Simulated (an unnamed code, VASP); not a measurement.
# NaNiO2: VASP beside the unnamed code, part 2 of 3

Aim: how closely do two programs agree when they are given the same cell, functional and k mesh?  The cell is a member of a volume series, scaled by 0.98 from a relaxed one, so a pressure remains.

VASP 6.6.1 and the unnamed code.

So far. Step 2 (VASP: single point, r2SCAN): Experiment finds antiferromagnetic order in this phase (below 23 K, arxiv:cond-mat/0409727), so this ferromagnetic run describes another state. The scan keeps the cell's shape and the fractional positions fixed.

**3. The unnamed code: single point, r2SCAN**

Level of this step: the unnamed code beside VASP: Kohn-Sham DFT, plane waves, r2SCAN (unnamed code).

The unnamed code runs on its default PAW (the set named soft_2) files.

The same cell, functional, mesh and smearing now go to the unnamed code, which takes its cutoff from its data sets.

Input file input.yaml:

```yaml
crystal:
  lattice:
    - [2.6450921449, -1.4046901573, -0.0035928424]
    - [2.6450921449, 1.4046901573, -0.0035928424]
    - [-1.9497713718, 0.0, 5.1447515518]
  atoms:
    - { symbol: Na, position: [0.5, 0.5, 0.5], spin: 0.003 }
    - { symbol: Ni, position: [0.0, 0.0, 0.0], spin: 0.847 }
    - { symbol: O, position: [0.2854174386, 0.2854174386, 0.8028709964], spin: 0.063 }
    - { symbol: O, position: [0.7145825614, 0.7145825614, 0.1971290036], spin: 0.063 }
hamiltonian:
  xc: r2scan
  pseudopotentials: { kind: paw }
magnetization:
  spin_polarized: true
kpoints:
  mp_grid: { grid: [11, 11, 5] }
scf:
  occupations: { method: gaussian, width: 0.05 }
  n_extra_bands: 7
output:
  forces: true
  stress: true
  eigenvalues: true
```

Run with:

```sh
dft run input.yaml --threads 4 --pin off --max-ram 9216MiB --backend cpu --events-out ev --progress --plain --runs-dir out
```

Numbers of over 12 decimals in the logs are rounded to 6 here.

Log:

```text
scf.n_extra_bands = 7 over 20 filled bands (N_el = 39.0): the run solves 27 bands
Engine: dft, x86_64-unknown-linux-gnu
Pseudopotentials: kind: paw
Pseudopotential: Na, paw, valence charge 9, recommended cutoff 500 eV (meta_gga), Na.paw
Pseudopotential: Ni, paw, valence charge 18, recommended cutoff 500 eV (meta_gga), Ni.paw
Pseudopotential: O, paw, valence charge 6, recommended cutoff 500 eV (meta_gga), O.paw
Functional definition: r2SCAN
  parameter k0 = 0.174
  parameter k1 = 0.065
  parameter a1 = 4.9479
  exchange = r2scan_x(k0 = k0, k1 = k1, a1 = a1)
  correlation = r2scan_c
Crystal: 4 atoms, lattice volume = 38.211 Å³
Basis set: ecut = 500 eV, 963 PW (Γ), exchange–correlation on 96×96×180 points (64 copies of the dense FFT grid, shifted against one another)
Bands: 27, of which v1, the nominal top of the filled ones, is band 20 counted from 1 (19 counted from 0)
Symmetry: 4 space group operations
Space group: C2/m (ITA 12), of the structure as read, at distance tolerance 3.4e-5 Å
Magnetic group: BNS 12.58 (UNI 65), of the structure as read, at distance tolerance 3.4e-5 Å
k-points: 168 of 605
Non-local potential: Na, projectors of the file, l = 0: 3, l = 1: 2, l = 2: 1
Non-local potential: Ni, projectors of the file, l = 0: 3, l = 1: 2, l = 2: 3, l = 3: 1
Non-local potential: O, projectors of the file, l = 0: 2, l = 1: 2, l = 2: 1
PAW form: soft (Blöchl's): semilocal exchange-correlation on the pseudo side does not see the compensation charge
PAW frozen core: Na, regenerated for the run's functional (the file was generated under x = pbe(κ = 0.804, μ = 0.219515), c = pbe(β = 0.066725))
PAW frozen core: Ni, regenerated for the run's functional (the file was generated under x = pbe(κ = 0.804, μ = 0.219515), c = pbe(β = 0.066725))
PAW frozen core: O, regenerated for the run's functional (the file was generated under x = pbe(κ = 0.804, μ = 0.219515), c = pbe(β = 0.066725))
PAW one-centre angular grid: Na, 302 points (default); XC on 339 of its mesh's 2595 points in the sphere
PAW one-centre angular grid: Ni, 590 points (default); XC on 160 Gauss nodes
PAW one-centre angular grid: O, 302 points (default); XC on 160 Gauss nodes
Initial density: superposition of atomic densities (chi_scale 0.1, normalization cell, long waves kept (reshape's long-wave potential 0.10 eV rms))
Starting moments: Σ|m| = 0.976 μB on 4 of 4 sites
Initial wavefunctions: pseudopotential atomic-orbital guess
Functional: x = r2scan, c = r2scan; τ floored in thin density (d = 2e-4 eV/Å³)
SCF iter   1: F=—  HF=-8468.660927 eV  |F-HF|=—  |Δ(HF+E_count)|=         —  Δρ=1.08e-1 (↑9.51e-2 ↓1.08e-1)  dr2=1.00e1  dr2_τ=1.98e-2  dr2_m=1.40e-1  M=0.910 μB ∫|m|=0.926 μB  β_m=1.00  ethr=3.10e-3  ⟨swp⟩=5.4  Hψ=36514  notcnv=0  defer=1
Mixer restart at iter 1: flushing history
preconditioner: auto → Kerker (q_TF=auto, 2.738 Å⁻¹)  [metal: Δε(μ)=0.023 eV  Ē_g=20.197 eV  σ=0.050 eV  W_gap=0.26  n_scr=16 (ndim 8)  ℏωp=32.3 eV  f_vac=0.000  D(μ)=0.80/eV (n_scr^D=2)]
spin=Collinear: Kerker preconditioning applied to the charge; magnetization (m = ρ↑ − ρ↓) channel mixes plain (no charge-response kernel on spin).
SCF iter   2: F=—  HF=-8468.629014 eV  |F-HF|=—  |Δ(HF+E_count)|=   3.19e-2  Δρ=4.92e-2 (↑4.92e-2 ↓4.34e-2)  dr2=1.92e0  dr2_τ=2.70e-2  dr2_m=4.85e-2  M=1.000 μB ∫|m|=1.046 μB  β_m=1.00  ethr=3.10e-3  ⟨swp⟩=3.0  Hψ=21545  notcnv=0  defer=769  κ⁻¹=1.0e0(r=1)
SCF iter   3: F=—  HF=-8469.668693 eV  |F-HF|=—  |Δ(HF+E_count)|=    1.04e0  Δρ=2.55e-2 (↑2.55e-2 ↓2.50e-2)  dr2=5.83e-1  dr2_τ=6.01e-3  dr2_m=1.34e-3  M=1.000 μB ∫|m|=1.067 μB  β_m=1.00  ethr=3.10e-3  ⟨swp⟩=2.3  Hψ=14003  notcnv=0  defer=746  κ⁻¹=4.0e-2(r=2)
SCF iter   4: F=—  HF=-8470.773690 eV  |F-HF|=—  |Δ(HF+E_count)|=    1.10e0  Δρ=1.73e-2 (↑1.66e-2 ↓1.73e-2)  dr2=3.47e-1  dr2_τ=2.47e-3  dr2_m=1.49e-3  M=1.000 μB ∫|m|=1.067 μB  β_m=1.00  ethr=1.50e-3  ⟨swp⟩=2.6  Hψ=13883  notcnv=0  defer=755  κ⁻¹=7.8e-3(r=3)
SCF iter   5: F=—  HF=-8471.469062 eV  |F-HF|=—  |Δ(HF+E_count)|=   6.95e-1  Δρ=1.01e-2 (↑8.23e-3 ↓1.01e-2)  dr2=1.81e-1  dr2_τ=7.39e-4  dr2_m=2.33e-3  M=1.000 μB ∫|m|=1.066 μB  β_m=1.00  ethr=8.90e-4  ⟨swp⟩=3.0  Hψ=15133  notcnv=0  defer=755  κ⁻¹=2.5e-3(r=4)
SCF iter   6: F=—  HF=-8471.445198 eV  |F-HF|=—  |Δ(HF+E_count)|=         —  Δρ=6.62e-3 (↑6.20e-3 ↓6.62e-3)  dr2=6.81e-2  dr2_τ=4.61e-4  dr2_m=1.44e-3  M=1.000 μB ∫|m|=1.082 μB  β_m=1.00  ethr=4.63e-4  ⟨swp⟩=2.6  Hψ=17610  notcnv=0  defer=729
Mixer restart at iter 6: flushing history
SCF iter   7: F=—  HF=-8471.453105 eV  |F-HF|=—  |Δ(HF+E_count)|=   7.91e-3  Δρ=4.87e-3 (↑4.87e-3 ↓4.68e-3)  dr2=4.54e-2  dr2_τ=2.87e-4  dr2_m=4.61e-5  M=1.000 μB ∫|m|=1.086 μB  β_m=1.00  ethr=1.75e-4  ⟨swp⟩=2.0  Hψ=10321  notcnv=0  defer=729  κ⁻¹=1.0e0(r=1)
SCF iter   8: F=—  HF=-8471.470093 eV  |F-HF|=—  |Δ(HF+E_count)|=   1.70e-2  Δρ=3.12e-3 (↑2.04e-3 ↓3.12e-3)  dr2=1.19e-2  dr2_τ=5.68e-5  dr2_m=1.97e-4  M=1.000 μB ∫|m|=1.091 μB  β_m=1.00  ethr=1.16e-4  ⟨swp⟩=2.6  Hψ=14227  notcnv=0  defer=729  κ⁻¹=2.6e-2(r=2)
[...]
SCF iter  11: F=—  HF=-8471.474449 eV  |F-HF|=—  |Δ(HF+E_count)|=   1.53e-4  Δρ=9.02e-4 (↑8.33e-4 ↓9.02e-4)  dr2=7.61e-4  dr2_τ=9.80e-6  dr2_m=2.07e-6  M=1.000 μB ∫|m|=1.086 μB  β_m=1.00  ethr=3.77e-6  ⟨swp⟩=1.1  Hψ=11115  notcnv=0  defer=699  κ⁻¹=4.9e-4(r=5)
SCF iter  12: F=—  HF=-8471.475068 eV  |F-HF|=—  |Δ(HF+E_count)|=   6.19e-4  Δρ=5.62e-4 (↑4.27e-4 ↓5.62e-4)  dr2=2.30e-4  dr2_τ=1.46e-6  dr2_m=6.46e-6  M=1.000 μB ∫|m|=1.085 μB  β_m=1.00  ethr=1.95e-6  ⟨swp⟩=2.0  Hψ=14447  notcnv=0  defer=699  κ⁻¹=8.3e-5(r=6)
SCF iter  13: F=—  HF=-8471.475131 eV  |F-HF|=—  |Δ(HF+E_count)|=   6.35e-5  Δρ=3.09e-4 (↑2.45e-4 ↓3.09e-4)  dr2=7.13e-5  dr2_τ=6.30e-7  dr2_m=1.40e-6  M=1.000 μB ∫|m|=1.085 μB  β_m=1.00  ethr=5.90e-7  ⟨swp⟩=1.1  Hψ=9167  notcnv=0  defer=700  κ⁻¹=7.0e-5(r=7)
SCF iter  14: F=—  HF=-8471.475186 eV  |F-HF|=—  |Δ(HF+E_count)|=   5.44e-5  Δρ=1.23e-4 (↑1.20e-4 ↓1.23e-4)  dr2=8.95e-6  dr2_τ=1.74e-7  dr2_m=3.23e-7  M=1.000 μB ∫|m|=1.085 μB  β_m=1.00  ethr=1.83e-7  ⟨swp⟩=2.1  Hψ=11380  notcnv=0  defer=701  κ⁻¹=3.0e-5(r=8)
SCF iter  15: F=—  HF=-8471.475216 eV  |F-HF|=—  |Δ(HF+E_count)|=   3.03e-5  Δρ=5.10e-5 (↑5.10e-5 ↓5.02e-5)  dr2=2.56e-6  dr2_τ=3.75e-8  dr2_m=1.61e-8  M=1.000 μB ∫|m|=1.085 μB  β_m=1.00  ethr=2.30e-8  ⟨swp⟩=2.0  Hψ=14432  notcnv=0  defer=701  κ⁻¹=9.8e-6(r=8)
SCF iter  16: F=—  HF=-8471.475218 eV  |F-HF|=—  |Δ(HF+E_count)|=   1.73e-6  Δρ=5.19e-5 (↑4.15e-5 ↓5.19e-5)  dr2=1.42e-6  dr2_τ=1.45e-8  dr2_m=5.26e-8  M=1.000 μB ∫|m|=1.086 μB  β_m=1.00  ethr=6.57e-9  ⟨swp⟩=2.0  Hψ=12445  notcnv=0  defer=701  κ⁻¹=2.6e-5(r=8)
SCF iter  17: F=—  HF=-8471.475218 eV  |F-HF|=—  |Δ(HF+E_count)|=   2.58e-7  Δρ=1.17e-5 (↑1.06e-5 ↓1.17e-5)  dr2=1.05e-7  dr2_τ=2.45e-9  dr2_m=2.21e-9  M=1.000 μB ∫|m|=1.086 μB  β_m=1.00  ethr=3.65e-9  ⟨swp⟩=2.5  Hψ=15497  notcnv=0  defer=700  κ⁻¹=3.5e-6(r=8)
SCF iter  18: F=—  HF=-8471.475218 eV  |F-HF|=—  |Δ(HF+E_count)|=   6.64e-8  Δρ=8.43e-6 (↑8.43e-6 ↓8.25e-6)  dr2=5.14e-8  dr2_τ=7.77e-10  dr2_m=5.07e-10  M=1.000 μB ∫|m|=1.086 μB  β_m=1.00  ethr=2.70e-10  ⟨swp⟩=2.6  Hψ=13910  notcnv=0  defer=700  κ⁻¹=1.9e-5(r=8)
SCF iter  19: F=—  HF=-8471.475218 eV  |F-HF|=—  |Δ(HF+E_count)|=   1.47e-7  Δρ=1.10e-5 (↑8.34e-6 ↓1.10e-5)  dr2=1.01e-7  dr2_τ=9.20e-10  dr2_m=1.85e-9  M=1.000 μB ∫|m|=1.086 μB  β_m=1.00  ethr=1.32e-10  ⟨swp⟩=2.0  Hψ=15252  notcnv=0  defer=700  κ⁻¹=2.5e-6(r=8)
SCF iter  20: F=-8471.475218 eV  HF=-8471.475218 eV  |F-HF|=9.30e-9  |Δ(HF+E_count)|=   6.68e-9  Δρ=4.09e-6 (↑3.20e-6 ↓4.09e-6)  dr2=1.32e-8  dr2_τ=1.65e-10  dr2_m=2.40e-10  M=1.000 μB ∫|m|=1.086 μB  ethr=1.32e-10  ⟨swp⟩=8.5  Hψ=38871  notcnv=0
SCF 1 converged in 20 iterations: F = -8471.475218 eV  dr2 = 1.32e-8
  greatest PAW one-centre occupation: 1.002 electrons in one spin orbital (limit 2), on the Ni atom at site 1 (counted from 0), in its partial waves of l = 1
this state was not tested for a lower state beside it, because the mixer in use, unlike msr1, does not test its closes by its own steps (another_mixer; see scf.mixing.algorithm and scf.lower_state_search)
SCF converged after 20 iterations
Magnetization: 1.0000 μB (20.0000 up, 19.0000 down)
Absolute magnetization: 1.0890 μB (∫|ρ↑−ρ↓|, with the PAW one-centre terms)
Spin contamination: 0.0183 ħ² per cell (⟨S²⟩ above its minimum at these occupations)
Per-site moments (μB) at R_I (Å): [(0.00215187, 0.944256), (0.826620, 0.778558), (0.066747, 0.778558), (0.066747, 0.778558)]
Free energy (F): -8471.475218 eV
Harris-Foulkes:  -8471.475218 eV  (|F-HF|=9.30e-9)
Internal energy: -8471.475218 eV  (E = F + TS)
E sigma→0 (E₀):  -8471.475218 eV
Entropy (-TS):   -0.000000 eV (-0.000 meV/atom)
Fermi energy:    10.164361 eV
--- Per-component energies (eV) ---
  E_band       = -617.386287
  E_kinetic    = 751.107063
  E_local      = -6181.721860  (includes V_loc(G=0)·N_el)
  E_nonlocal   = 848.382222
  E_hartree    = 2497.873667
  E_xc         = -262.893523
  E_vxc        = -383.281003  (∫ρ·V_xc dr)
  E_paw        = -2225.670093  (= ΣΔE_a)
  E_vpaw       = -674.047821  (= ΣTr[D̂ρ^β])
  E_aug_tail   = 0.002358  (compensation charges beyond the density's cutoff)
  E_vtau       = 26.431418  (kinetic-family band-sum trace: ∫τ·v_τ [+ j·A + Jᵃ·Aᵃ] dr)
  E_ewald      = -3898.164834
  E_core_change = -0.390218  (= ΣΔE_core)
  E_smearing   = -0.000000  (= −TS)
  E_closure    = 0.000000  (closes the sum)
  Σ components = -8471.475218   (vs F -8471.475218, Δ=0.00e0)
--- Forces (eV/Å), atoms counted from 1 ---
  atom   1  Na    -0.00000000    -0.00000000     0.00000000
  atom   2  Ni     0.00000000     0.00000000     0.00000000
  atom   3  O     -0.01996984    -0.00000000    -0.08138754
  atom   4  O      0.01996984     0.00000000     0.08138754
  max |Σ_I F_I| component: 1.39e-17 eV/Å
--- Stress (GPa, compression-positive) ---
        3.185598       0.000000       0.318406
        0.000000       3.468744       0.000000
        0.318490       0.000000       3.339111
  P = ⅓ Tr σ = 3.3312 GPa (33.312 kbar)
--- Band table (eV; the first three rows and the last of 336) ---
  k-point 0 ↑: bands = [... 16 lower, 7.8896, 7.9984, 8.1889, 9.9816, 11.3092, 14.6162, 18.4358, 20.8003, ... 3 higher]
  k-point 1 ↑: bands = [... 16 lower, 7.8671, 7.9705, 8.3115, 10.0053, 11.3290, 15.1023, 18.2660, 20.5076, ... 3 higher]
  k-point 2 ↑: bands = [... 16 lower, 7.8310, 7.9276, 8.3727, 10.0411, 11.3606, 16.2255, 17.5527, 20.1358, ... 3 higher]
  k-point 167 ↓: bands = [... 16 lower, 8.1389, 8.4065, 8.6117, 11.7594, 12.0331, 19.4220, 20.1274, 21.7949, ... 3 higher]
```

Wall time 10 s (4 threads of Intel Xeon 6975P-C (Granite Rapids), shared host); peak memory 0.74 GiB.

The column dr2 measures how far the density is from self-consistency, as an energy; F and HF (Harris–Foulkes) agree once it is small.

The run ends at a pressure of 3.33 GPa, with forces up to 0.084 eV/Å.

**4. Side by side**

Known differences besides the PAW data sets themselves: VASP keeps PBE cores, the unnamed code makes them for the functional; the data sets hold 39 valence electrons in the unnamed code (default PAW (the set named soft_2) files) and 29 in VASP; the cutoff is 500 eV in the unnamed code and 520 eV in VASP; site moments are counted in spheres of each program's own size. Total energies have different zeros and are not compared.

Both answers:

| quantity | unnamed code | VASP | difference |
| --- | --- | --- | --- |
| pressure (GPa) | 3.33 | 3.55 | -0.22 |
| gap on the k mesh (eV) | 0.253 | 0.204 | +0.048 |
| total moment (μB) | 1.00 | 1.00 | 0.00 |
| moment on Ni2 (μB) | 0.83 | 0.84 | -0.01 |
| moment on O3 (μB) | 0.07 | 0.07 | 0.00 |
| moment on O4 (μB) | 0.07 | 0.07 | 0.00 |

Forces (eV/Å; atoms numbered as in POSCAR):

```csv
atom,"unnamed code x, y, z","VASP x, y, z"
Na1,"0.000, 0.000, 0.000","0.000, 0.000, 0.000"
Ni2,"0.000, 0.000, 0.000","0.000, 0.000, 0.000"
O3,"-0.020, 0.000, -0.081","-0.065, 0.000, -0.164"
O4,"0.020, 0.000, 0.081","0.065, 0.000, 0.164"
```

The forces differ by 38 meV/Å r.m.s., which is 53.3 % of the r.m.s. force of 0.07 eV/Å (both taken over all components). The unnamed code's pressure holds a Pulay correction of 0.15 GPa; VASP's holds none.

**5. What moves the difference**

The difference is large enough to ask for its cause, so further runs change the set-up of one program at a time, as the table lists.

```
                                        run  r.m.s. force difference (meV/Å)
                                   as above                               38
         cores kept as stored, as VASP does                               39
         unnamed's all-electron LAPW method                               32
  unnamed's larger PAW set (cutoff 1080 eV)                               33
norm-conserving potentials (cutoff 1400 eV)                               36
```

Wall times of the further runs, in the table's order: the unnamed code 11 s, the unnamed code 65 s, the unnamed code 39 s and the unnamed code 27 s, on 4 threads of Intel Xeon 6975P-C (Granite Rapids), shared host.

**6. The unnamed code: single point, r2SCAN**

A single point gives forces, pressure and levels at one fixed geometry, so differences don't come from the geometry; what else differs is listed under the comparison. The cell compared in this pair holds 39.77 Å³, against 38.21 Å³ for the pair before.

The cell is a member of a volume series, scaled by 1.02 from a relaxed one, so a pressure remains.

Changes to input.yaml since step 3:

```diff
@@ -2,5 +2,5 @@
   lattice:
-    - [2.6450921449, -1.4046901573, -0.0035928424]
-    - [2.6450921449, 1.4046901573, -0.0035928424]
-    - [-1.9497713718, 0.0, 5.1447515518]
+    - [2.6806009746, -1.4235473089, -0.0036410742]
+    - [2.6806009746, 1.4235473089, -0.0036410742]
+    - [-1.9759459229, 0.0, 5.2138168609]
   atoms:
```

Log:

```text
[...]
Crystal: 4 atoms, lattice volume = 39.771 Å³
Basis set: ecut = 500 eV, 1017 PW (Γ), exchange–correlation on 96×96×180 points (64 copies of the dense FFT grid, shifted against one another)
Bands: 27, of which v1, the nominal top of the filled ones, is band 20 counted from 1 (19 counted from 0)
Symmetry: 4 space group operations
[...]
k-point 1 ↑: bands = [... 16 lower, 7.3273, 7.4393, 7.6711, 9.3024, 10.5656, 14.1987, 17.3971, 19.6391, ... 3 higher]
  k-point 2 ↑: bands = [... 16 lower, 7.2939, 7.3998, 7.7227, 9.3356, 10.5947, 15.3164, 16.6088, 19.3911, ... 3 higher]
  k-point 167 ↓: bands = [... 16 lower, 7.5315, 7.8010, 7.9896, 11.0573, 11.3053, 18.5582, 19.3099, 20.8035, ... 3 higher]
[key lines of the parts left out:]
SCF converged after 19 iterations
Magnetization: 1.0000 μB (20.0000 up, 19.0000 down)
Free energy (F): -8471.474431 eV
Fermi energy:    9.442990 eV
P = ⅓ Tr σ = -3.2434 GPa (-32.434 kbar)
```

The job ended after 10 s (4 threads; peak memory 0.78 GiB; 36 s of CPU time).

The run ends at a pressure of -3.24 GPa, with forces up to 0.24 eV/Å.

**7. VASP: single point, r2SCAN**

The same cell, functional, mesh and smearing now go to VASP, with its own data sets and cutoff.

Input file INCAR:

```
SYSTEM = NaNiO2
PREC = Accurate
ENCUT = 520
EDIFF = 1E-06
NELM = 100
ISMEAR = 0
SIGMA = 0.05
LREAL = .FALSE.
ALGO = Normal
METAGGA = R2SCAN
LASPH = .TRUE.
NBANDS = 23
ISPIN = 2
MAGMOM = 0.003 0.847 0.063 0.063
LMAXMIX = 4
LORBIT = 11
LWAVE = .FALSE.
LCHARG = .FALSE.
KPAR = 8
ISIF = 2
```

Input file POSCAR:

```
NaNiO2
1.0
    2.6806009746     -1.4235473089     -0.0036410742
    2.6806009746      1.4235473089     -0.0036410742
   -1.9759459229      0.0000000000      5.2138168609
Na Ni O
1 1 2
Direct
    0.5000000000      0.5000000000      0.5000000000
    0.0000000000      0.0000000000      0.0000000000
    0.2854174386      0.2854174386      0.8028709964
    0.7145825614      0.7145825614      0.1971290036
```

Input file KPOINTS:

```
Automatic mesh
0
Gamma
11 11 5
0 0 0
```

Potentials, in the order of the species: Na_pv, Ni and O (PBE family, release 64).

Run with:

```sh
mpirun -np 8 vasp_std
```

Log:

```text
[banner, memory and clock lines left out]
running    8 mpi-ranks, on    1 nodes
[...]
[... a notice as in an earlier step ...]

 [... a notice as in an earlier step ...]

 LDA part: xc-table for (None), standard interpolation
 POSCAR, INCAR and KPOINTS ok, starting setup
[...]
entering main loop
       N       E                     dE             d eps       ncg     rms          rms(c)
DAV:   1     0.262307943510E+03    0.26231E+03   -0.14496E+04 15717   0.166E+03
DAV:   2    -0.195623832749E+02   -0.28187E+03   -0.25917E+03 16516   0.419E+02
DAV:   3    -0.451145100190E+02   -0.25552E+02   -0.25091E+02 18613   0.130E+02
DAV:   4    -0.456304065017E+02   -0.51590E+00   -0.51547E+00 17518   0.197E+01
[...]
DAV:  14    -0.331012433365E+02   -0.20977E-04   -0.37379E-05 19441   0.107E-01    0.139E-02
DAV:  15    -0.331012466781E+02   -0.33416E-05   -0.69984E-06 18650   0.255E-02    0.495E-03
DAV:  16    -0.331012464094E+02    0.26868E-06   -0.75579E-07 10556   0.968E-03
   1 F= -.33101246E+02 E0= -.33101244E+02  d E =-.581500E-05  mag=     1.0000
```

OUTCAR, selected parts (step 7):

```text
  Total       -0.6831099     -0.9024203     -0.7347747      0.0000000      0.0000000     -0.1347952
  in kB      -27.5191469    -36.3540855    -29.6004657      0.0000000      0.0000000     -5.4302382
  external PRESSURE =     -31.1578994 kB  Pullay stress =       0.0000000 kB

 POSITION                                       TOTAL-FORCE (eV/Angst)
 -----------------------------------------------------------------------------------
      1.69263      0.00000      2.60327         0.000000      0.000000      0.000000
      0.00000      0.00000      0.00000         0.000000     -0.000000      0.000000
     -0.05625      0.00000      4.18394         0.064964     -0.000000      0.143458
      3.44151      0.00000      1.02259        -0.064964     -0.000000     -0.143458
 -----------------------------------------------------------------------------------
    total drift:                                0.000000      0.000000      0.000000

  FREE ENERGIE OF THE ION-ELECTRON SYSTEM (eV)
  ---------------------------------------------------
  free  energy   TOTEN  =       -33.1012464094 eV

  energy  without entropy=      -33.1012405944  energy(sigma->0) =      -33.10124350

 magnetization (x)
# of ion       s       p       d       tot
------------------------------------------
    1        0.002   0.001   0.000   0.003
    2        0.009   0.002   0.847   0.858
    3        0.008   0.051   0.000   0.059
    4        0.008   0.051   0.000   0.059
--------------------------------------------------
tot          0.026   0.105   0.847   0.979

[... 1 part as in an earlier step ...]

[... 2 further parts left out ...]
[key lines of the parts left out:]
E-fermi :   4.4886
```

The run ends at a pressure of -3.12 GPa, with forces up to 0.16 eV/Å.

**8. Comparison**

The two programs side by side:

```
              quantity  unnamed  VASP  difference
        pressure (GPa)   -3.24  -3.12       -0.13
gap on the k mesh (eV)   0.222  0.177      +0.044
     total moment (μB)    1.00   1.00        0.00
    moment on Ni2 (μB)    0.85   0.86       -0.01
     moment on O3 (μB)    0.06   0.06        0.00
     moment on O4 (μB)    0.06   0.06        0.00
```

Forces (eV/Å; atoms numbered as in POSCAR):

```
atom        unnamed x, y, z           VASP x, y, z
 Na1    0.000, 0.000, 0.000    0.000, 0.000, 0.000
 Ni2    0.000, 0.000, 0.000    0.000, 0.000, 0.000
  O3    0.104, 0.000, 0.219    0.065, 0.000, 0.143
  O4  -0.104, 0.000, -0.219  -0.065, 0.000, -0.143
```

The forces differ by 35 meV/Å r.m.s., which is 54.3 % of the r.m.s. force of 0.06 eV/Å (both taken over all components). The unnamed code's pressure holds a Pulay correction of 0.14 GPa; VASP's holds none.

**9. Looking for the cause**

The difference is large enough to ask for its cause, so further runs change the set-up of one program at a time, as the table lists.

| run | r.m.s. force difference (meV/Å) |
| --- | --- |
| as above | 35 |
| cores kept as stored, as VASP does | 36 |
| unnamed code's all-electron LAPW method | 30 |
| unnamed code's larger PAW set (cutoff 1080 eV) | 31 |
| norm-conserving potentials (cutoff 1400 eV) | 33 |

Wall times of the further runs, in the table's order: the unnamed code 11 s, the unnamed code 64 s, the unnamed code 36 s and the unnamed code 27 s, on 4 threads of Intel Xeon 6975P-C (Granite Rapids), shared host.

(Part 2 of 3 ends here.)

[Lines on the potential files, build, host, timing and source positions are cut from VASP's logs without a mark.]

[Logs are printed without paths, hosts, clocks, repeated set-up lines and the standing remarks that a program may print on its own settings, such as how far it seeks lower states.]

[Hosts, paths, dates, database ids (printed as entryN), source tags and the programs' standing remarks are cut or masked in the printed files.]
